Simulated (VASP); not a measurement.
# Mg3Zn (Fm-3m) in VASP: single point with PBEsol

Aim: the single point of Mg3Zn with PBEsol.

All numbers are computed with VASP 6.6.1; they aren't measurements. Logs are shortened: lines on timing, memory, paths and dates and some standing lists are left out, and cuts for length are marked.

### Step 1. The cell of the first run

Symmetry: Fm-3m, No. 225, cubic system. The conventional cell has a = 6.867 Å, b = 6.867 Å, c = 6.867 Å, α = 90.00°, β = 90.00°, γ = 90.00°. Within 3.9 Å of Mg (site symmetry m-3m) lie 8 Mg at 2.97 Å and 6 Zn at 3.43 Å. Mg (site symmetry -43m) has 10 Mg at 2.97 to 3.43 Å and 4 Zn at 2.97 Å within 3.9 Å. Zn (site symmetry m-3m) has 14 Mg at 2.97 to 3.43 Å within 3.9 Å.

### Step 2. Single point, PBEsol

INCAR reads:

```
PREC = Accurate
ENCUT = 600
EDIFF = 1E-6
ISMEAR = 1
SIGMA = 0.05
LREAL = False
LASPH = True
NELM = 120
ALGO = Normal
ISIF = 2
LWAVE = False
LCHARG = True
GGA = PS
LELF = True
LVHAR = True
NBANDS = 17
GGA_COMPAT = False
```

KPOINTS reads:

```
regular mesh
0
Gamma
  7 7 7
```

POSCAR reads:

```
Mg3Zn
1.0
    0.0000000000      3.4337110000      3.4337110000
    3.4337110000      0.0000000000      3.4337110000
    3.4337110000      3.4337110000      0.0000000000
Mg Zn
3 1
Direct
    0.5000000000      0.5000000000      0.5000000000
    0.2500000000      0.2500000000      0.2500000000
    0.7500000000      0.7500000000      0.7500000000
    0.0000000000      0.0000000000      0.0000000000
```

Potentials or basis: VASP PAW PBE potentials, release 64 (Mg, Zn).

The run is started by

```bash
$ cat potpaw_PBE.64/Mg/POTCAR potpaw_PBE.64/Zn/POTCAR > POTCAR
$ mpirun -np 1 vasp_std > vasp.out
```

OUTCAR:

```text
PREC = Accurate
   ENCUT = 600
   EDIFF = 1E-6
   ISMEAR = 1
   LREAL = False
   LASPH = True
   NELM = 120
   ISIF = 2
   GGA = PS

 ion  position               nearest neighbor table
   1  0.500  0.500  0.500-   2 2.97   2 2.97   2 2.97   3 2.97   3 2.97   3 2.97   3 2.97   2 2.97

   2  0.250  0.250  0.250-   4 2.97   4 2.97   4 2.97   1 2.97   1 2.97   1 2.97   4 2.97   1 2.97
                             3 3.43   3 3.43   3 3.43   3 3.43   3 3.43   3 3.43
   3  0.750  0.750  0.750-   1 2.97   1 2.97   1 2.97   4 2.97   4 2.97   4 2.97   4 2.97   1 2.97
                             2 3.43   2 3.43   2 3.43   2 3.43   2 3.43   2 3.43
   4  0.000  0.000  0.000-   3 2.97   3 2.97   3 2.97   2 2.97   2 2.97   2 2.97   3 2.97   2 2.97

  LATTYP: Found a face centered cubic cell.
 ALAT       =     6.8674220000

  Lattice vectors:

 A1 = (   0.0000000000,   3.4337110000,   3.4337110000)
 A2 = (   3.4337110000,   0.0000000000,   3.4337110000)
 A3 = (   3.4337110000,   3.4337110000,   0.0000000000)

Analysis of symmetry for initial positions (statically):
=====================================================================
 Subroutine PRICEL returns:
 Original cell was already a primitive cell.

 Routine SETGRP: Setting up the symmetry group for a
 face centered cubic supercell.

 Subroutine GETGRP returns: Found 48 space group operations
 (whereof 48 operations were pure point group operations)
 out of a pool of 48 trial point group operations.

The static configuration has the point symmetry O_h .

Analysis of symmetry for dynamics (positions and initial velocities):
=====================================================================
 Subroutine PRICEL returns:
 Original cell was already a primitive cell.

 Routine SETGRP: Setting up the symmetry group for a
 face centered cubic supercell.

 Subroutine GETGRP returns: Found 48 space group operations
 (whereof 48 operations were pure point group operations)
 out of a pool of 48 trial point group operations.

The dynamic configuration has the point symmetry O_h .

 Subroutine INISYM returns: Found 48 space group operations
 (whereof 48 operations are pure point group operations),
 and found     1 'primitive' translations

----------------------------------------------------------------------------------------

                                     Primitive cell

  volume of cell :      80.9695

[... 88 lines left out ...]
   LREAL  =      F    real-space projection
   EDIFFG = 0.1E-04   stopping-criterion for IOM
   NSW    =      0    number of steps for IOM
   IBRION =     -1    ionic relax: 0-MD 1-quasi-New 2-CG
   NFREE  =      0    steps in history (QN), initial steepest desc. (CG)
   ISIF   =      2    stress and relaxation
   ISYM   =      2    0-nonsym 1-usesym 2-fastsym
   POTIM  = 0.5000    time-step for ionic-motion
   TEBEG  =    0.0;   TEEND  =   0.0 temperature during run
   PSTRESS=    0.0 pullay stress
   NELECT =      18.0000    total number of electrons
   NUPDOWN=      -1.0000    fix difference up-down
   EMIN   =  10.00;   EMAX   =-10.00  energy-range for DOS
   EFERMI =   0.00;   METHOD = LEGACY
   ISMEAR =     1;   SIGMA  =   0.05  broadening in eV -4-tet -1-fermi 0-gaus
   EFERMI_NEDOS =   21; number of points for ismear=-14 and -15
   IALGO  =     38    algorithm
   IMIX   =      4    mixing-type and parameters
     AMIX     =   0.40;   BMIX     =  1.00
     AMIX_MAG =   1.60;   BMIX_MAG =  1.00
  volume/ion in A,a.u.               =      20.24       136.60
  Fermi-wavevector in a.u.,A,eV,Ry     =   0.991727  1.874091 13.381622  0.983521
  Thomas-Fermi vector in A             =   2.123488
   LORBIT       =      0    0 simple, 1 ext, 2 COOP (PROOUT), +10 PAW based schemes
   GGA     = PS    functional components
   LHFCALC =     F    Hartree Fock is set to
   AEXX    =    0.0000 exact exchange contribution
   IVDW    =     0    specifies the selected vdW correction
   LEPSILON=     F    determine dielectric tensor
   LRPA    =     F    only Hartree local field effects (RPA)
 non-spin polarized calculation
 Methfessel and Paxton  Order N= 1 SIGMA  =   0.05
  energy-cutoff  :      600.00
  volume of cell :       80.97
 maximum number of plane-waves:      2733
   NGX = 19   NGY = 19   NGZ = 19

 number of electron      18.0000013 magnetization

 Free energy of the ion-electron system (eV)
  ---------------------------------------------------
  ext. energy  EPLUGINS =         0.00000000
  ---------------------------------------------------
  free energy    TOTEN  =        -6.70130021 eV

  energy without entropy =       -6.70030984  energy(sigma->0) =       -6.70097008

 E-fermi :   2.9795     XC(G=0):  -9.2689

 val. band max:        2.6953473970   @ k =   0.1429   0.1429   0.0000
 cond. band min:       2.9938198757   @ k =  -0.2857   0.2857   0.0000
 fundamental gap:      0.2984724786
 Fermi energy:         2.9795469215

 k-point     1 :       0.0000    0.0000    0.0000
  band No.  band energies     occupation
      1      -4.9898      2.00000
      2      -4.3281      2.00000
      3      -4.3281      2.00000
      4      -4.3281      2.00000
      5      -4.2741      2.00000
      6      -4.2741      2.00000
[... 377 lines left out ...]
      4      -4.2856      2.00000
      5      -4.2708      2.00000
      6      -1.9590      2.00000
[... 9 lines left out ...]
     16       9.9897      0.00000
     17      11.7350      0.00000

------------------------ aborting loop because EDIFF is reached ----------------------------------------

  FORCE on cell =-STRESS in cart. coord.  units (eV):
  Direction    XX          YY          ZZ          XY          YZ          ZX
  --------------------------------------------------------------------------------------
  -------------------------------------------------------------------------------------
  Total       -0.6833859     -0.6833859     -0.6833859     -0.0000000     -0.0000000      0.0000000
  in kB      -13.5224499    -13.5224499    -13.5224499     -0.0000000     -0.0000000      0.0000000
  external PRESSURE =     -13.5224499 kB  Pullay stress =       0.0000000 kB

 VOLUME and BASIS-vectors are now :
 -----------------------------------------------------------------------------
  energy-cutoff  :      600.00
  volume of cell :       80.97
      direct lattice vectors                 reciprocal lattice vectors
     0.000000000  3.433711000  3.433711000    -0.145615050  0.145615050  0.145615050
     3.433711000  0.000000000  3.433711000     0.145615050 -0.145615050  0.145615050
     3.433711000  3.433711000  0.000000000     0.145615050  0.145615050 -0.145615050

 POSITION                                       TOTAL-FORCE (eV/Angst)
 -----------------------------------------------------------------------------------
      3.43371      3.43371      3.43371        -0.000000      0.000000     -0.000000
      1.71686      1.71686      1.71686        -0.000000     -0.000000     -0.000000
      5.15057      5.15057      5.15057         0.000000     -0.000000      0.000000
      0.00000      0.00000      0.00000        -0.000000      0.000000     -0.000000
 -----------------------------------------------------------------------------------
    total drift:                               -0.000000      0.000000     -0.000000

  FREE ENERGIE OF THE ION-ELECTRON SYSTEM (eV)
  ---------------------------------------------------
  free  energy   TOTEN  =        -6.7013002050 eV

  energy  without entropy=       -6.7003098355  energy(sigma->0) =       -6.70097008
```

OSZICAR:

```text
N       E                     dE             d eps       ncg     rms          rms(c)
DAV:   1     0.597449766580E+02    0.59745E+02   -0.83202E+03   680   0.112E+03
DAV:   2    -0.444749619192E+01   -0.64192E+02   -0.61021E+02   699   0.204E+02
DAV:   3    -0.687434166813E+01   -0.24268E+01   -0.23969E+01   862   0.381E+01
DAV:   4    -0.689668218609E+01   -0.22341E-01   -0.22330E-01   812   0.344E+00
DAV:   5    -0.689696582416E+01   -0.28364E-03   -0.28363E-03   864   0.388E-01    0.258E+00
DAV:   6    -0.673765927185E+01    0.15931E+00   -0.90186E-01   815   0.176E+01    0.168E+00
DAV:   7    -0.671370536190E+01    0.23954E-01   -0.54908E-02   815   0.354E+00    0.798E-01
DAV:   8    -0.670157554709E+01    0.12130E-01   -0.86161E-03   790   0.530E-01    0.737E-02
DAV:   9    -0.670132360928E+01    0.25194E-03   -0.10043E-03   874   0.429E-01    0.368E-02
DAV:  10    -0.670130130623E+01    0.22303E-04   -0.11153E-04   802   0.121E-01    0.103E-02
DAV:  11    -0.670130001788E+01    0.12884E-05   -0.71107E-06   846   0.360E-02    0.392E-03
DAV:  12    -0.670130020501E+01   -0.18713E-06   -0.43927E-07   385   0.435E-03
   1 F= -.67013002E+01 E0= -.67009701E+01  d E =-.990370E-03
```

Run time: 24 s. Hardware: 1 thread of Intel Xeon (Emerald Rapids), shared host; peak memory 0.25 GiB.

Results:

* Free energy: -6.7013 eV
* Pressure: -1.4 GPa
* Band gap on the k mesh: zero (bands 9 and 10 overlap by 2.58 eV)

Caveat: the PAW data sets were made with another functional, which shifts forces and pressure a little.

The gap in the log of VASP goes by the Fermi energy; the results here count the filled bands.